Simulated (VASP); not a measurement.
# TiGa3 (I4/mmm) in VASP: single point with PBEsol

Aim: the single point of TiGa3 with PBEsol.

Everything below comes from runs of VASP 6.6.1. Logs are shortened: lines on timing, memory, paths and dates and some standing lists are left out, and cuts for length are marked.

## 1. The cell of the first run

It takes space group I4/mmm (No. 139, tetragonal). Conventional cell: a = 3.856 Å, b = 3.856 Å, c = 9.005 Å, α = 90.00°, β = 90.00°, γ = 90.00°. Within 3.6 Å of Ti (site symmetry 4/mmm) lie 12 Ga at 2.73 to 2.96 Å. Within 3.6 Å of Ga (site symmetry 4/mmm) lie 4 Ti at 2.73 Å and 8 Ga at 2.96 Å. Ga (site symmetry -4m2) has 8 Ga at 2.73 to 2.96 Å and 4 Ti at 2.96 Å within 3.6 Å.

## 2. Single point, PBEsol (16.74 Å³/atom)

INCAR reads:

```
SYSTEM = TiGa3
PREC = Accurate ; ENCUT = 500
EDIFF = 1E-6 ; ISMEAR = 0
SIGMA = 0.1 ; LREAL = .FALSE.
LASPH = .TRUE. ; NELM = 120
ALGO = Normal ; ISIF = 2
LWAVE = .FALSE. ; LCHARG = .FALSE.
GGA = PS ; NBANDS = 34
GGA_COMPAT = .FALSE.
```

KPOINTS reads:

```
regular mesh
0
G
  16 16 16
  0 0 0
```

POSCAR reads:

```
TiGa3
1.0
   -1.9280434422      1.9280434422      4.5024052527
    1.9280434422     -1.9280434422      4.5024052527
    1.9280434422      1.9280434422     -4.5024052527
Ti Ga
1 3
Direct
    0.0000000000      0.0000000000      0.0000000000
    0.5000000000      0.5000000000      0.0000000000
    0.7500000000      0.2500000000      0.5000000000
    0.2500000000      0.7500000000      0.5000000000
```

Potentials or basis: VASP PAW PBE potentials, release 64 (Ti_sv, Ga_d).

Command:

```console
$ cat potpaw_PBE.64/Ti_sv/POTCAR potpaw_PBE.64/Ga_d/POTCAR > POTCAR
$ mpirun -np 1 vasp_std > vasp.out
```

OUTCAR:

```text
SYSTEM = TiGa3
   PREC = Accurate
   ENCUT = 500
   EDIFF = 1E-6
   ISMEAR = 0
   LREAL = .FALSE.
   LASPH = .TRUE.
   NELM = 120
   ISIF = 2
   GGA = PS

 ion  position               nearest neighbor table
   1  0.000  0.000  0.000-   2 2.73   2 2.73   2 2.73   2 2.73
   2  0.500  0.500  0.000-   1 2.73   1 2.73   1 2.73   1 2.73
   3  0.750  0.250  0.500-   4 2.73   4 2.73   4 2.73   4 2.73
   4  0.250  0.750  0.500-   3 2.73   3 2.73   3 2.73   3 2.73

  LATTYP: Found a body centered tetragonal cell.
 ALAT       =     3.8560868844
 C/A-ratio  =     2.3352198162

  Lattice vectors:

 A1 = (  -1.9280434422,   1.9280434422,   4.5024052527)
 A2 = (   1.9280434422,  -1.9280434422,   4.5024052527)
 A3 = (   1.9280434422,   1.9280434422,  -4.5024052527)

Analysis of symmetry for initial positions (statically):
=====================================================================
 Subroutine PRICEL returns:
 Original cell was already a primitive cell.

 Routine SETGRP: Setting up the symmetry group for a
 body centered tetragonal supercell.

 Subroutine GETGRP returns: Found 16 space group operations
 (whereof 16 operations were pure point group operations)
 out of a pool of 16 trial point group operations.

The static configuration has the point symmetry D_4h.

Analysis of symmetry for dynamics (positions and initial velocities):
=====================================================================
 Subroutine PRICEL returns:
 Original cell was already a primitive cell.

 Routine SETGRP: Setting up the symmetry group for a
 body centered tetragonal supercell.

 Subroutine GETGRP returns: Found 16 space group operations
 (whereof 16 operations were pure point group operations)
 out of a pool of 16 trial point group operations.

The dynamic configuration has the point symmetry D_4h.

 Subroutine INISYM returns: Found 16 space group operations
 (whereof 16 operations are pure point group operations),
 and found     1 'primitive' translations

----------------------------------------------------------------------------------------

                                     Primitive cell

  volume of cell :      66.9481

  direct lattice vectors                    reciprocal lattice vectors
    -1.928043442  1.928043442  4.502405253     0.000000000  0.259330256  0.111051754
     1.928043442 -1.928043442  4.502405253     0.259330256  0.000000000  0.111051754
     1.928043442  1.928043442 -4.502405253     0.259330256  0.259330256  0.000000000

  length of vectors
     5.263682750  5.263682750  5.263682750     0.282107557  0.282107557  0.366748366

  position of ions in fractional coordinates (direct lattice)
     0.000000000  0.000000000  0.000000000
     0.500000000  0.500000000  0.000000000
     0.750000000  0.250000000  0.500000000
     0.250000000  0.750000000  0.500000000

  ion indices of the primitive-cell ions
   primitive index   ion index
                 1           1
                 2           2
                 3           3
                 4           4

----------------------------------------------------------------------------------------

 KPOINTS: regular mesh

Automatic generation of k-mesh.
 Grid dimensions read from file:
 generate k-points for:   16   16   16

 Generating k-lattice:

  Cartesian coordinates                     Fractional coordinates (reciprocal lattice)
     0.000000000  0.016208141  0.006940735     0.062500000 -0.000000000  0.000000000
     0.016208141  0.000000000  0.006940735    -0.000000000  0.062500000  0.000000000
     0.016208141  0.016208141  0.000000000     0.000000000  0.000000000  0.062500000

  Length of vectors
     0.017631722  0.017631722  0.022921773

  Shift w.r.t. Gamma in fractional coordinates (k-lattice)
     0.000000000  0.000000000  0.000000000

 Subroutine IBZKPT returns following result:
 ===========================================

 Found    349 irreducible k-points:

 Following reciprocal coordinates:
            Coordinates               Weight
  0.000000  0.000000  0.000000      1.000000
  0.062500  0.000000 -0.000000      8.000000
  0.125000  0.000000 -0.000000      8.000000
  0.187500  0.000000 -0.000000      8.000000
  0.250000  0.000000 -0.000000      8.000000
  0.312500  0.000000 -0.000000      8.000000
[... 16 lines left out ...]
 -0.125000  0.062500  0.000000     16.000000
 -0.062500  0.062500  0.000000      4.000000
 [... further k-points ...]
   k-points           NKPTS =    349   k-points in BZ     NKDIM =    349   number of bands    NBANDS=     34
   number of dos      NEDOS =    301   number of ions     NIONS =      4
   total plane-waves  NPLWV =  64000
   dimension x,y,z NGX =    40 NGY =   40 NGZ =   40
   dimension x,y,z NGXF=    80 NGYF=   80 NGZF=   80
   ions per type =               1   3
   NGX,Y,Z   is equivalent  to a cutoff of  12.63, 12.63, 12.63 a.u.
   NGXF,Y,Z  is equivalent  to a cutoff of  25.27, 25.27, 25.27 a.u.
 SYSTEM =  TiGa3
   PREC   = accura    normal or accurate (medium, high low for compatibility)
   ISTART =      0    job   : 0-new  1-cont  2-samecut
   ICHARG =      2    charge: 1-file 2-atom 10-const
   ISPIN  =      1    spin polarized calculation?
   LNONCOLLINEAR =      F non collinear calculations
   LSORBIT =      F    spin-orbit coupling
   LASPH  =      T    aspherical Exc in radial PAW
   ENCUT  =  500.0 eV  36.75 Ry    6.06 a.u.   9.60  9.60  9.60*2*pi/ulx,y,z
   NELM   =    120;   NELMIN=  2; NELMDL= -5     # of ELM steps
   EDIFF  = 0.1E-05   stopping-criterion for ELM
   LREAL  =      F    real-space projection
   EDIFFG = 0.1E-04   stopping-criterion for IOM
   NSW    =      0    number of steps for IOM
   IBRION =     -1    ionic relax: 0-MD 1-quasi-New 2-CG
   NFREE  =      0    steps in history (QN), initial steepest desc. (CG)
   ISIF   =      2    stress and relaxation
   ISYM   =      2    0-nonsym 1-usesym 2-fastsym
   POTIM  = 0.5000    time-step for ionic-motion
   TEBEG  =    0.0;   TEEND  =   0.0 temperature during run
   PSTRESS=    0.0 pullay stress
   NELECT =      51.0000    total number of electrons
   NUPDOWN=      -1.0000    fix difference up-down
   EMIN   =  10.00;   EMAX   =-10.00  energy-range for DOS
   EFERMI =   0.00;   METHOD = LEGACY
   ISMEAR =     0;   SIGMA  =   0.10  broadening in eV -4-tet -1-fermi 0-gaus
   EFERMI_NEDOS =   21; number of points for ismear=-14 and -15
   IALGO  =     38    algorithm
   IMIX   =      4    mixing-type and parameters
     AMIX     =   0.40;   BMIX     =  1.00
     AMIX_MAG =   1.60;   BMIX_MAG =  1.00
  volume/ion in A,a.u.               =      16.74       112.95
  Fermi-wavevector in a.u.,A,eV,Ry     =   1.495152  2.825429 30.415565  2.235481
  Thomas-Fermi vector in A             =   2.607334
   LORBIT       =      0    0 simple, 1 ext, 2 COOP (PROOUT), +10 PAW based schemes
   GGA     = PS    functional components
   LHFCALC =     F    Hartree Fock is set to
   AEXX    =    0.0000 exact exchange contribution
   IVDW    =     0    specifies the selected vdW correction
   LEPSILON=     F    determine dielectric tensor
   LRPA    =     F    only Hartree local field effects (RPA)
 non-spin polarized calculation
 Gauss-broadening in eV      SIGMA  =   0.10
  energy-cutoff  :      500.00
  volume of cell :       66.95
 maximum number of plane-waves:      1720
   NGX = 19   NGY = 19   NGZ = 19

 number of electron      51.0000022 magnetization

 Free energy of the ion-electron system (eV)
  ---------------------------------------------------
  ext. energy  EPLUGINS =         0.00000000
  ---------------------------------------------------
  free energy    TOTEN  =       -19.95946925 eV

  energy without entropy =      -19.95172608  energy(sigma->0) =      -19.95559766

 E-fermi :   6.8736     XC(G=0): -11.7841

 val. band max:        6.8701041049   @ k =   0.4375   0.1875  -0.0000
 cond. band min:       6.8743139774   @ k =  -0.3125  -0.4375   0.3125
 fundamental gap:      0.0042098725
 Fermi energy:         6.8736292404

 k-point     1 :       0.0000    0.0000    0.0000
  band No.  band energies     occupation
      1     -49.8303      2.00000
      2     -26.2221      2.00000
      3     -26.2221      2.00000
      4     -26.1568      2.00000
      5      -8.0527      2.00000
      6      -7.9361      2.00000
[... 26 lines left out ...]
     33      10.6598      0.00000
     34      12.7894      0.00000

 k-point     2 :       0.0625    0.0000   -0.0000
  band No.  band energies     occupation
      1     -49.8302      2.00000
      2     -26.2230      2.00000
      3     -26.2221      2.00000
      4     -26.1567      2.00000
      5      -8.0474      2.00000
      6      -7.9326      2.00000
[... 26 lines left out ...]
     33      11.1584      0.00000
     34      12.9635      0.00000

 k-point     3 :       0.1250    0.0000   -0.0000
  band No.  band energies     occupation
      1     -49.8301      2.00000
      2     -26.2257      2.00000
      3     -26.2220      2.00000
      4     -26.1566      2.00000
      5      -8.0317      2.00000
      6      -7.9225      2.00000
[... 26 lines left out ...]
     33      11.9618      0.00000
     34      12.9664      0.00000
[... 704 lines left out ...]
 k-point    23 :      -0.1250    0.0625    0.0000
  band No.  band energies     occupation
      1     -49.8301      2.00000
      2     -26.2257      2.00000
      3     -26.2229      2.00000
      4     -26.1565      2.00000
      5      -8.0282      2.00000
      6      -7.9161      2.00000
[... 26 lines left out ...]
     33      12.1782      0.00000
     34      13.1573      0.00000

 k-point    24 :      -0.0625    0.0625    0.0000
  band No.  band energies     occupation
      1     -49.8302      2.00000
      2     -26.2231      2.00000
      3     -26.2229      2.00000
      4     -26.1566      2.00000
      5      -8.0426      2.00000
      6      -7.9276      2.00000
[... 26 lines left out ...]
     33      11.4574      0.00000
     34      13.2474      0.00000

 [... further k-points ...]

------------------------ aborting loop because EDIFF is reached ----------------------------------------

  FORCE on cell =-STRESS in cart. coord.  units (eV):
  Direction    XX          YY          ZZ          XY          YZ          ZX
  --------------------------------------------------------------------------------------
  -------------------------------------------------------------------------------------
  Total       -3.5415402     -3.5415402     -3.5831627      0.0000000      0.0000000      0.0000000
  in kB      -84.7548487    -84.7548487    -85.7509435      0.0000000      0.0000000      0.0000000
  external PRESSURE =     -85.0868803 kB  Pullay stress =       0.0000000 kB

 VOLUME and BASIS-vectors are now :
 -----------------------------------------------------------------------------
  energy-cutoff  :      500.00
  volume of cell :       66.95
      direct lattice vectors                 reciprocal lattice vectors
    -1.928043442  1.928043442  4.502405253     0.000000000  0.259330256  0.111051754
     1.928043442 -1.928043442  4.502405253     0.259330256  0.000000000  0.111051754
     1.928043442  1.928043442 -4.502405253     0.259330256  0.259330256  0.000000000

 POSITION                                       TOTAL-FORCE (eV/Angst)
 -----------------------------------------------------------------------------------
      0.00000      0.00000      0.00000         0.000000      0.000000      0.000000
      0.00000      0.00000      4.50241         0.000000      0.000000      0.000000
      0.00000      1.92804      2.25120         0.000000      0.000000     -0.000000
      1.92804      0.00000      2.25120        -0.000000     -0.000000     -0.000000
 -----------------------------------------------------------------------------------
    total drift:                               -0.000000     -0.000000      0.000000

  FREE ENERGIE OF THE ION-ELECTRON SYSTEM (eV)
  ---------------------------------------------------
  free  energy   TOTEN  =       -19.9594692500 eV

  energy  without entropy=      -19.9517260767  energy(sigma->0) =      -19.95559766
```

Wall time 7.5 min (1 thread of Intel Xeon 6975P-C (Granite Rapids), shared host); peak memory 0.72 GiB.

Results:

| Item | Value |
| --- | --- |
| Free energy | -19.9595 eV |
| Pressure | -8.5 GPa |
| Band gap on the k mesh | zero (an odd number of electrons rules out a gap without spin polarisation) |

Caveat: the cell stands under tension; the PAW data sets were made with another functional, which shifts forces and pressure a little.
